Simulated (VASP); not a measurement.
# NaCdCl3 (Pm-3m) in VASP: dielectric tensor with PBE

Aim: the dielectric tensor of NaCdCl3 with PBE.

Program: VASP 6.6.1. These are calculated values, not measurements. Logs are shortened: lines on timing, memory, paths and dates and some standing lists are left out, and cuts for length are marked.

### 1 The cell of the first run

It takes space group Pm-3m (No. 221, cubic). Conventional cell: a = 5.217 Å, b = 5.217 Å, c = 5.217 Å, α = 90.00°, β = 90.00°, γ = 90.00°. Within 3.4 Å of Cd (site symmetry m-3m) lie 6 Cl at 2.61 Å. Cl (site symmetry 4/mmm) has 2 Cd at 2.61 Å within 3.4 Å. Within 4.8 Å of Na (site symmetry m-3m) lie 12 Cl at 3.69 Å and 8 Cd at 4.52 Å.

### 2 Dielectric tensor, PBE

Contents of INCAR:

```
SYSTEM = NaCdCl3
  PREC = Accurate
  ENCUT = 520
  EDIFF = 1E-8
  ISMEAR = 0
  SIGMA = 0.01
  LREAL = .FALSE.
  LASPH = .TRUE.
  NELM = 80
  ALGO = Normal
  ISIF = 2
  LWAVE = .FALSE.
  LCHARG = .FALSE.
  GGA = PE
  LEPSILON = .TRUE.
```

Contents of KPOINTS:

```
regular mesh
0
G
  5 5 5
  0 0 0
```

Contents of POSCAR:

```
NaCdCl3
1.0
    5.2172184728      0.0000000000      0.0000000000
    0.0000000000      5.2172184728      0.0000000000
    0.0000000000      0.0000000000      5.2172184728
Cd Cl Na
1 3 1
Direct
    0.5000000000      0.5000000000      0.5000000000
    0.0000000000      0.5000000000      0.5000000000
    0.5000000000      0.0000000000      0.5000000000
    0.5000000000      0.5000000000      0.0000000000
    0.0000000000      0.0000000000      0.0000000000
```

Potentials or basis: VASP PAW PBE potentials, release 64 (Cd, Cl, Na_pv).

Started as:

```console
> cat potpaw_PBE.64/Cd/POTCAR potpaw_PBE.64/Cl/POTCAR potpaw_PBE.64/Na_pv/POTCAR > POTCAR
> mpirun -np 1 vasp_std > vasp.out
```

OUTCAR:

```text
SYSTEM = NaCdCl3
   PREC = Accurate
   ENCUT = 520
   EDIFF = 1E-8
   ISMEAR = 0
   LREAL = .FALSE.
   LASPH = .TRUE.
   NELM = 80
   ISIF = 2
   GGA = PE
   LEPSILON = .TRUE.

 ion  position               nearest neighbor table
   1  0.500  0.500  0.500-   2 2.61   3 2.61   4 2.61   4 2.61   3 2.61   2 2.61
   2  0.000  0.500  0.500-   1 2.61   1 2.61
   3  0.500  0.000  0.500-   1 2.61   1 2.61
   4  0.500  0.500  0.000-   1 2.61   1 2.61
   5  0.000  0.000  0.000-

  LATTYP: Found a simple cubic cell.
 ALAT       =     5.2172184728

  Lattice vectors:

 A1 = (   5.2172184728,   0.0000000000,   0.0000000000)
 A2 = (   0.0000000000,   5.2172184728,   0.0000000000)
 A3 = (   0.0000000000,   0.0000000000,   5.2172184728)

Analysis of symmetry for initial positions (statically):
=====================================================================
 Subroutine PRICEL returns:
 Original cell was already a primitive cell.

 Routine SETGRP: Setting up the symmetry group for a
 simple cubic supercell.

 Subroutine GETGRP returns: Found 48 space group operations
 (whereof 48 operations were pure point group operations)
 out of a pool of 48 trial point group operations.

The static configuration has the point symmetry O_h .

Analysis of symmetry for dynamics (positions and initial velocities):
=====================================================================
 Subroutine PRICEL returns:
 Original cell was already a primitive cell.

 Routine SETGRP: Setting up the symmetry group for a
 simple cubic supercell.

 Subroutine GETGRP returns: Found 48 space group operations
 (whereof 48 operations were pure point group operations)
 out of a pool of 48 trial point group operations.

The dynamic configuration has the point symmetry O_h .

 Subroutine INISYM returns: Found 48 space group operations
 (whereof 48 operations are pure point group operations),
 and found     1 'primitive' translations

----------------------------------------------------------------------------------------

                                     Primitive cell

  volume of cell :     142.0094
[... 422 lines left out ...]
      2.60861      2.60861      0.00000         0.000000      0.000000      0.000000
      0.00000      0.00000      0.00000         0.000000      0.000000      0.000000
 -----------------------------------------------------------------------------------
    total drift:                                0.000000      0.000000     -0.000000

  FREE ENERGIE OF THE ION-ELECTRON SYSTEM (eV)
  ---------------------------------------------------
  free  energy   TOTEN  =       -13.6545013978 eV

  energy  without entropy=      -13.6545013978  energy(sigma->0) =      -13.65450140

 HEAD OF MICROSCOPIC STATIC DIELECTRIC TENSOR (INDEPENDENT PARTICLE, excluding Hartree and local field effects)
 ------------------------------------------------------
           3.383974     0.000000    -0.000000
          -0.000000     3.383974     0.000000
           0.000000     0.000000     3.383974
 ------------------------------------------------------

 Free energy of the ion-electron system (eV)
  ---------------------------------------------------
  ---------------------------------------------------
  free energy    TOTEN  =        -0.91311932 eV

  energy without entropy =       -0.91311932

------------------------ aborting loop because EDIFF is reached ----------------------------------------

--------------------------------------- Ionic step        2  -------------------------------------------

------------------------ aborting loop because EDIFF is reached ----------------------------------------

--------------------------------------- Ionic step        3  -------------------------------------------

 Free energy of the ion-electron system (eV)
  ---------------------------------------------------
  ---------------------------------------------------
  free energy    TOTEN  =        -0.91311939 eV

  energy without entropy =       -0.91311939

------------------------ aborting loop because EDIFF is reached ----------------------------------------

 PIEZOELECTRIC TENSOR FIELD DIRECTION 3  (e Angst)
 -----------------------------------------------------------------------------
     0.00421  0.00000  0.00000           (  0.00000  0.00000  0.00000)
     0.00000  0.00421 -0.00000           (  0.00000  0.00000  0.00000)
     0.00000  0.00000 -0.00559           (  0.00000  0.00000  0.00007)

 PIEZOELECTRIC TENSOR FIELD DIRECTION 3  (C/m^2)
 -----------------------------------------------------------------------------
     0.00047  0.00000  0.00000
     0.00000  0.00047 -0.00000
     0.00000  0.00000 -0.00063

 MACROSCOPIC STATIC DIELECTRIC TENSOR (including local field effects in DFT)
 ------------------------------------------------------
           3.136351    -0.000000    -0.000000
           0.000000     3.136351    -0.000000
           0.000000    -0.000000     3.136351
 ------------------------------------------------------

 PIEZOELECTRIC TENSOR (including local field effects)  for field in x, y, z        (e  Angst)
          XX          YY          ZZ          XY          YZ          ZX
  --------------------------------------------------------------------------------
  x     0.00000     0.00000     0.00000     0.00000     0.00000     0.00000
  y     0.00000     0.00000     0.00000     0.00000     0.00000     0.00000
  z     0.00000     0.00000     0.00000     0.00000     0.00000     0.00000

 PIEZOELECTRIC TENSOR (including local field effects)  for field in x, y, z        (C/m^2)
          XX          YY          ZZ          XY          YZ          ZX
  --------------------------------------------------------------------------------
  x     0.00000     0.00000     0.00000     0.00000     0.00000     0.00000
  y     0.00000     0.00000     0.00000     0.00000     0.00000     0.00000
  z     0.00000     0.00000     0.00000     0.00000     0.00000     0.00000

 BORN EFFECTIVE CHARGES (including local field effects) (in |e|, cummulative output)
 ---------------------------------------------------------------------------------
 ion    1
    1     2.67508    -0.00000    -0.00000
    2    -0.00000     2.67508     0.00000
    3    -0.00000    -0.00000     2.67508
 ion    2
    1    -2.25624     0.00000    -0.00000
    2     0.00000    -0.85917    -0.00000
    3     0.00000     0.00000    -0.85917
 ion    3
    1    -0.85917     0.00000    -0.00000
    2    -0.00000    -2.25624     0.00000
    3     0.00000     0.00000    -0.85917
 ion    4
    1    -0.85917     0.00000    -0.00000
    2     0.00000    -0.85917     0.00000
    3     0.00000     0.00000    -2.25624
 ion    5
    1     1.29951     0.00000    -0.00000
    2     0.00000     1.29951     0.00000
    3     0.00000     0.00000     1.29951
```

OSZICAR:

```text
N       E                     dE             d eps       ncg     rms          rms(c)
[... 13 lines left out ...]
RMM:   8    -0.913219462461E+00   -0.22436E-03   -0.46782E-06  1578   0.213E-02    0.306E-03
RMM:   9    -0.913134681350E+00    0.84781E-04   -0.34947E-06  1502   0.800E-03    0.816E-04
RMM:  10    -0.913131495138E+00    0.31862E-05    0.29146E-06  1716   0.298E-03    0.879E-04
RMM:  11    -0.913125433899E+00    0.60612E-05   -0.27500E-06  1575   0.148E-03    0.173E-04
RMM:  12    -0.913118892187E+00    0.65417E-05   -0.62539E-07  1610   0.466E-04    0.493E-05
RMM:  13    -0.913119136610E+00   -0.24442E-06    0.80618E-07  1117   0.134E-04    0.309E-05
RMM:  14    -0.913119477323E+00   -0.34071E-06   -0.73634E-08   959   0.899E-05    0.115E-05
RMM:  15    -0.913119391993E+00    0.85330E-07    0.29559E-12   396   0.436E-05    0.454E-06
```

It took 19 min on 1 thread of AMD EPYC 7R43 (Zen 3), shared host; peak memory 0.35 GiB.

What came out:

- Band gap on the k mesh: 2.00 eV (least direct gap 2.54 eV)
- Electronic dielectric tensor (diagonal): 3.14
- Born charges (mean of the diagonal): Cd +2.68; Cl -1.32; Na +1.30 e

Levels at points of the mesh, in eV from the valence-band top:
| k point | band 18 | band 19 | band 20 | band 21 | band 22 | band 23 |
| --- | --- | --- | --- | --- | --- | --- |
| (0.00, 0.00, 0.00) | -0.54 | -0.54 | -0.54 | 2.00 | 4.05 | 8.20 |

Electronic dielectric tensor:
```
3.14 0.00 0.00
0.00 3.14 0.00
0.00 0.00 3.14
```

Born effective charge tensors (e):
atom 1, Cd
```
2.68 0.00 0.00
0.00 2.68 0.00
0.00 0.00 2.68
```
atom 2, Cl
```
-2.26  0.00  0.00
 0.00 -0.86  0.00
 0.00  0.00 -0.86
```
atom 3, Cl
```
-0.86  0.00  0.00
 0.00 -2.26  0.00
 0.00  0.00 -0.86
```
atom 4, Cl
```
-0.86  0.00  0.00
 0.00 -0.86  0.00
 0.00  0.00 -2.26
```
atom 5, Na
```
1.30 0.00 0.00
0.00 1.30 0.00
0.00 0.00 1.30
```

Caveat: an odd mesh through Γ misses points on the zone boundary, where band edges can lie.
